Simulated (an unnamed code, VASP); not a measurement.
**C (Graphite): VASP beside the unnamed code**

Aim: how closely do two programs agree when they are given the same cell, functional and k mesh? The structure shown comes from an earlier run, which isn't shown and may have moved the atoms alone.

Program: the unnamed code. Level of theory: plane waves, with VASP 6.6.1 beside it; PBEsol. Results are calculated unless marked as measured.

## Step 1: Starting point

The structure is hexagonal, space group P6_3/mmc (No. 194). Conventional cell: a = 2.456 Å, b = 2.456 Å, c = 6.696 Å, α = 90.00°, β = 90.00°, γ = 120.00°. Nearest to C lie 3 C at 1.42 Å. C has 3 C at 1.42 Å nearest.

## Step 2: unnamed code: elastic constants, PBEsol

The unnamed code runs on its PAW soft_1 files.

Elastic constants are differences of stresses under small strains, so they test the stress and the mesh.

Contents of input.yaml:

```yaml
crystal:
  lattice:
    - [2.456, 0.0, 0.0]
    - [-1.228, 2.1269583917, 0.0]
    - [0.0, 0.0, 6.696]
  atoms:
    - { symbol: C, position: [0.0, 0.0, 0.75] }
    - { symbol: C, position: [0.0, 0.0, 0.25] }
    - { symbol: C, position: [0.3333333333, 0.6666666667, 0.75] }
    - { symbol: C, position: [0.6666666667, 0.3333333333, 0.25] }
kpoints:
  mp_grid: { grid: [24, 24, 8] }
hamiltonian:
  xc: pbesol
  pseudopotentials: { kind: paw, paw: { folder: soft_1 }, xc_functional: pbe }
scf:
  occupations: { method: fermi_dirac, width: 0.15 }
output:
  forces: true
  stress: true
  eigenvalues: true
elastic:
  mode: relaxed_ion
  amplitude: 0.01
  stencil: two_point
```

Launch:

```console
$ dft run input.yaml --threads 4 --pin off --max-ram 8192MiB --backend cpu --events-out ev --progress --plain --runs-dir out
```

Numbers of over 12 decimals in the logs are rounded to 6 here.

Output:

```text
band count auto-derived: 13 (N_el = 16.0; filled up to band 8; 12 by the electrons, moments and atoms)
Engine: dft, x86_64-unknown-linux-gnu
Pseudopotentials: kind: paw
Pseudopotential: C, paw, valence charge 4, recommended cutoff 420 eV (normal), soft_1/C.paw
Functional definition: PBEsol
  exchange = pbesol_x
  correlation = pbesol_c
Crystal: 4 atoms, lattice volume = 34.979 Å³
Basis set: ecut = 420 eV, 653 PW (Γ), exchange–correlation on 36×36×96 points (8 copies of the dense FFT grid, shifted against one another)
Bands: 13, of which v1, the nominal top of the filled ones, is band 8 counted from 1 (7 counted from 0)
Symmetry: 24 space group operations
Space group: P63/mmc (ITA 194), of the structure as read, at distance tolerance 3.3e-5 Å
k-points: 305 of 4608
Non-local potential: C, projectors of the file, l = 0: 2, l = 1: 2, l = 2: 1
PAW form: soft (Blöchl's): semilocal exchange-correlation on the pseudo side does not see the compensation charge
PAW frozen core: C, regenerated for the run's functional, and the local potential with it (the file was generated under x = pbe(κ = 0.804, μ = 0.219515), c = pbe(β = 0.066725))
PAW one-centre angular grid: C, 110 points (default); XC on 64 Gauss nodes
Initial density: superposition of atomic densities (chi_scale 0.1, normalization cell)
Initial wavefunctions: pseudopotential atomic-orbital guess
Functional: x = pbesol(κ = 0.804, μ = 0.123457), c = pbesol(β = 0.046)
SCF iter   1: F=—  HF=-988.907381 eV  |F-HF|=—  |Δ(HF+E_count)|=         —  Δρ=1.29e-1  dr2=4.94e0  ethr=3.10e-3  ⟨swp⟩=5.4  Hψ=21625  notcnv=0
preconditioner: auto → none  [metal: Δε(μ)=0.202 eV  Ē_g=17.214 eV  σ=0.150 eV  W_gap=0.30  n_scr=4 (ndim 8)  ℏωp=25.1 eV  f_vac=0.000  D(μ)=0.06/eV (n_scr^D=0)  sad-step TF]
SCF iter   2: F=—  HF=-987.696602 eV  |F-HF|=—  |Δ(HF+E_count)|=    1.21e0  Δρ=7.59e-2  dr2=2.07e0  ethr=3.10e-3  ⟨swp⟩=2.9  Hψ=10111  notcnv=0  defer=144
SCF iter   3: F=—  HF=-986.755592 eV  |F-HF|=—  |Δ(HF+E_count)|=   9.41e-1  Δρ=7.34e-3  dr2=8.78e-3  ethr=3.10e-3  ⟨swp⟩=3.2  Hψ=10213  notcnv=0  defer=141
SCF iter   4: F=—  HF=-986.762575 eV  |F-HF|=—  |Δ(HF+E_count)|=   6.98e-3  Δρ=7.65e-4  dr2=1.73e-4  ethr=5.49e-5  ⟨swp⟩=2.2  Hψ=7457  notcnv=0  defer=130
SCF iter   5: F=—  HF=-986.762719 eV  |F-HF|=—  |Δ(HF+E_count)|=   1.44e-4  Δρ=1.23e-4  dr2=4.69e-6  ethr=1.08e-6  ⟨swp⟩=2.2  Hψ=6073  notcnv=0  defer=130
SCF iter   6: F=—  HF=-986.762728 eV  |F-HF|=—  |Δ(HF+E_count)|=   9.25e-6  Δρ=1.66e-5  dr2=5.72e-8  ethr=2.93e-8  ⟨swp⟩=2.3  Hψ=6192  notcnv=0  defer=130
SCF iter   7: F=—  HF=-986.762729 eV  |F-HF|=—  |Δ(HF+E_count)|=   2.45e-7  Δρ=4.47e-6  dr2=4.87e-9  ethr=3.57e-10  ⟨swp⟩=2.0  Hψ=6324  notcnv=0  defer=130
SCF iter   8: F=—  HF=-986.762729 eV  |F-HF|=—  |Δ(HF+E_count)|=   1.78e-9  Δρ=5.19e-7  dr2=5.42e-11  ethr=3.04e-11  ⟨swp⟩=2.3  Hψ=6098  notcnv=0  defer=130
SCF iter   9: F=—  HF=-986.762729 eV  |F-HF|=—  |Δ(HF+E_count)|=  9.09e-13  Δρ=3.59e-8  dr2=2.41e-13  ethr=3.39e-13 (applied; sched 1.00e-12)  ⟨swp⟩=2.4  Hψ=6294  notcnv=0  defer=134
SCF iter  10: F=-986.762729 eV  HF=-986.762729 eV  |F-HF|=2.27e-13  |Δ(HF+E_count)|=  4.55e-13  Δρ=5.06e-9  dr2=4.58e-15  ethr=1.00e-12  ⟨swp⟩=7.2  Hψ=17249  notcnv=0
SCF 1 converged in 10 iterations: F = -986.762729 eV  dr2 = 4.58e-15
  greatest PAW one-centre occupation: 0.674 electrons in one spin orbital (limit 2), on the C atom at site 1 (counted from 0), in its partial waves of l = 0
Crystal: 4 atoms, lattice volume = 34.629 Å³
Basis set: ecut = 420 eV, 649 PW (Γ), exchange–correlation on 36×36×96 points (8 copies of the dense FFT grid, shifted against one another)
Symmetry: 8 space group operations
k-points: 785 of 4608
Initial density: handed on by an earlier stage of this run
Initial wavefunctions: pseudopotential atomic-orbital guess (no wavefunctions were taken with the density)
[...]
preconditioner: auto → none  [metal: Δε(μ)=0.018 eV  Ē_g=16.570 eV  σ=0.150 eV  W_gap=0.03  n_scr=4 (ndim 8)  ℏωp=25.2 eV  f_vac=0.000  D(μ)=0.05/eV (n_scr^D=0)]
[...]
SCF 20 converged in 10 iterations: F = -986.762689 eV  dr2 = 3.24e-20
relax step   3: F+E_penalty+E_count = -986.76268929 eV  Δ(F+E_penalty+E_count) = -3.620e-10 eV  max|allowed force component| = 1.936e-5 eV/Å  Δτ_max = 0.0000 Å  (10 SCF iters, accepted)
[...]
SCF iter   5: F=—  HF=-986.762689 eV  |F-HF|=—  |Δ(HF+E_count)|=  1.02e-12  Δρ=5.99e-8  dr2=2.19e-13  ethr=2.09e-15 (applied; sched 1.00e-12)  ⟨swp⟩=1.0  Hψ=15794  notcnv=0
iter 6 did not close the SCF: its close was put off for the readings that it lacked (scf_convergence_deferred on its scf_iter line)
SCF iter   6: F=-986.762689 eV  HF=-986.762689 eV  |F-HF|=1.14e-13  |Δ(HF+E_count)|=  7.96e-13  Δρ=3.55e-8  dr2=7.67e-14  ethr=1.37e-15 (applied; sched 1.00e-12)  ⟨swp⟩=2.0  Hψ=18562  notcnv=0
iter 7 did not close the SCF: its close was put off for the readings that it lacked (scf_convergence_deferred on its scf_iter line)
SCF iter   7: F=-986.762689 eV  HF=-986.762689 eV  |F-HF|=2.27e-13  |Δ(HF+E_count)|=  1.14e-13  Δρ=1.65e-8  dr2=1.67e-14  ethr=6.25e-16 (applied; sched 1.00e-12)  ⟨swp⟩=2.0  Hψ=18657  notcnv=0
iter 8 did not close the SCF: its close was put off for the readings that it lacked (scf_convergence_deferred on its scf_iter line)
SCF iter   8: F=-986.762689 eV  HF=-986.762689 eV  |F-HF|=2.27e-13  |Δ(HF+E_count)|=  2.27e-13  Δρ=6.52e-9  dr2=2.57e-15  ethr=6.25e-16 (applied; sched 1.00e-12)  ⟨swp⟩=1.0  Hψ=15782  notcnv=0
iter 9 did not close the SCF: its close was put off for the readings that it lacked (scf_convergence_deferred on its scf_iter line)
SCF iter   9: F=-986.762689 eV  HF=-986.762689 eV  |F-HF|=1.14e-13  |Δ(HF+E_count)|=  1.14e-13  Δρ=4.37e-9  dr2=1.17e-15  ethr=6.25e-16 (applied; sched 1.00e-12)  ⟨swp⟩=1.0  Hψ=15782  notcnv=0
SCF iter  10: F=-986.762689 eV  HF=-986.762689 eV  |F-HF|=2.27e-13  |Δ(HF+E_count)|=  1.14e-13  Δρ=2.26e-11  dr2=8.50e-20  ethr=1.00e-12  ⟨swp⟩=2.0  Hψ=42502  notcnv=0
SCF 21 converged in 10 iterations: F = -986.762689 eV  dr2 = 8.50e-20
SCF converged after 10 iterations
Free energy (F): -986.762729 eV
Harris-Foulkes:  -986.762729 eV  (|F-HF|=2.27e-13)
Internal energy: -986.758050 eV  (E = F + TS)
E sigma→0 (E₀):  -986.760389 eV
Entropy (-TS):   -0.004679 eV (-1.170 meV/atom)
Fermi energy:    7.036233 eV
--- Per-component energies (eV) ---
  E_band       = -33.990911
  E_kinetic    = 354.352242
  E_local      = -585.311038  (includes V_loc(G=0)·N_el)
  E_nonlocal   = 94.302267
  E_hartree    = 182.574009
  E_xc         = -186.473918
  E_vxc        = -230.553829  (∫ρ·V_xc dr)
  E_paw        = -384.924992  (= ΣΔE_a)
  E_vpaw       = -31.928631  (= ΣTr[D̂ρ^β])
  E_aug_tail   = 0.000059  (compensation charges beyond the density's cutoff)
  E_ewald      = -461.361081
  E_core_change = 0.084402  (= ΣΔE_core)
  E_smearing   = -0.004679  (= −TS)
  E_closure    = 0.000000  (closes the sum)
  Σ components = -986.762729   (vs F -986.762729, Δ=0.00e0)
--- Forces (eV/Å), atoms counted from 1 ---
  atom   1  C     -0.00000000     0.00000000     0.00000000
  atom   2  C      0.00000000    -0.00000000     0.00000000
  atom   3  C      0.00000000    -0.00000000     0.00000000
  atom   4  C     -0.00000000     0.00000000     0.00000000
  max |Σ_I F_I| component: 7.40e-17 eV/Å
--- Stress (GPa, compression-positive) ---
        1.269042      -0.000000       0.000000
       -0.000000       1.269042       0.000000
        0.000000       0.000000       1.422051
  P = ⅓ Tr σ = 1.3200 GPa (13.200 kbar)
--- Band table (eV; the first three rows and the last of 305) ---
  k-point 0: bands = [... 4 lower, 4.0497, 4.0497, 4.0683, 4.0683, 11.0506, 15.4103, 15.4103, 15.4639, ... 1 higher]
  k-point 1: bands = [... 4 lower, 4.0504, 4.0504, 4.0676, 4.0676, 11.2470, 15.4123, 15.4123, 15.4615, ... 1 higher]
  k-point 2: bands = [... 4 lower, 4.0525, 4.0525, 4.0656, 4.0656, 11.8078, 15.4180, 15.4180, 15.4554, ... 1 higher]
  k-point 304: bands = [... 4 lower, -3.6453, -3.6453, 7.0106, 7.0106, 7.0320, 7.0320, 16.9770, 16.9770, ... 1 higher]
--- Elastic constants: 3 strain directions × 2 members + reference (group order 24) ---
  dense FFT box of the reference and of every strained cell: 18×18×48
  strains applied: 11, 33, 23; error gains: componentwise 1.00 (the most a stress slope's error grows in a printed constant), spectral 1.41 (1 for all six strains in a standard setting)
  C = ∂σ_k/∂η_j (tension-positive GPa; Voigt order 11 22 33 23 13 12):
      1072.276    205.400     -1.354      0.000      0.000     -0.000
       205.400   1072.276     -1.354     -0.000     -0.000     -0.000
        -1.198     -1.198     29.786      0.000      0.000      0.000
         0.000      0.000      0.000      4.022      0.000      0.000
         0.000      0.000      0.000      0.000      4.022      0.000
        -0.000      0.000     -0.000      0.000      0.000    433.438
  reference stress σ⁰ (GPa):     -1.269     -1.269     -1.422     -0.000     -0.000      0.000
  C* (energy form; C + prestress term) asymmetry max|C*_kj − C*_jk| = 3.433e-3 GPa — a small one proves nothing (zero by symmetry where the batch's group is 432, −43m or m−3m); a large one is finite-difference/SCF noise where every solve meets its electron count
  moduli (Voigt/Reuss/Hill, GPa): K = 286.67/28.35/157.51   G = 219.73/9.14/114.43   E = 276.37   ν = 0.208
  mechanically stable: yes (min eigenvalue of sym C = 4.02 GPa)
  strain η (Voigt 11):  stress-route row diagonal C_11 = 1072.28 GPa, energy-path curvature d²(F+E_count+ΔE)/dδ²/Ω₀ = 1072.18 GPa
         δ    σ_11 (GPa)             F (eV)   n_scf  n_hpsi   n_pw
    -1.000e-2     -12.2825        -986.7480411       9  204666    692   relax 4 steps, max|allowed force component| 3.94e-5 eV/Å
     1.000e-2       9.1630        -986.7540188      10  214783    708   relax 3 steps, max|allowed force component| 1.93e-5 eV/Å
  strain η (Voigt 33):  stress-route row diagonal C_33 = 29.79 GPa, energy-path curvature d²(F+E_count+ΔE)/dδ²/Ω₀ = 29.75 GPa
         δ    σ_33 (GPa)             F (eV)   n_scf  n_hpsi   n_pw
    -1.000e-2      -1.7422        -986.7592892       7   83101    699   relax 0 steps, max|allowed force component| 2.50e-16 eV/Å
     1.000e-2      -1.1465        -986.7655460       6   72897    708   relax 0 steps, max|allowed force component| 1.20e-16 eV/Å
  strain η (Voigt 23):  stress-route row diagonal C_44 = 4.02 GPa, energy-path curvature d²(F+E_count+ΔE)/dδ²/Ω₀ = 4.70 GPa
         δ    σ_23 (GPa)             F (eV)   n_scf  n_hpsi   n_pw
    -1.000e-2      -0.0402        -986.7626893      10  334700    704   relax 4 steps, max|allowed force component| 2.75e-5 eV/Å
     1.000e-2       0.0402        -986.7626893      10  333492    704   relax 3 steps, max|allowed force component| 1.94e-5 eV/Å
```

The job ended after 8.7 min (4 threads of Intel Xeon at 2.50GHz (Skylake/Cascade Lake), shared host; peak memory 0.84 GiB).

[end of part 1 of 2]

[Lines on the potential files, build, host, timing and source positions are cut from VASP's logs without a mark.]

[Logs are printed without paths, hosts, clocks, repeated set-up lines and the standing remarks that a program may print on its own settings, such as how far it seeks lower states.]

[Hosts, paths, dates, database ids (printed as entryN), source tags and the programs' standing remarks are cut or masked in the printed files.]

[VASP runs that did not converge can be left out without a line of their own.]
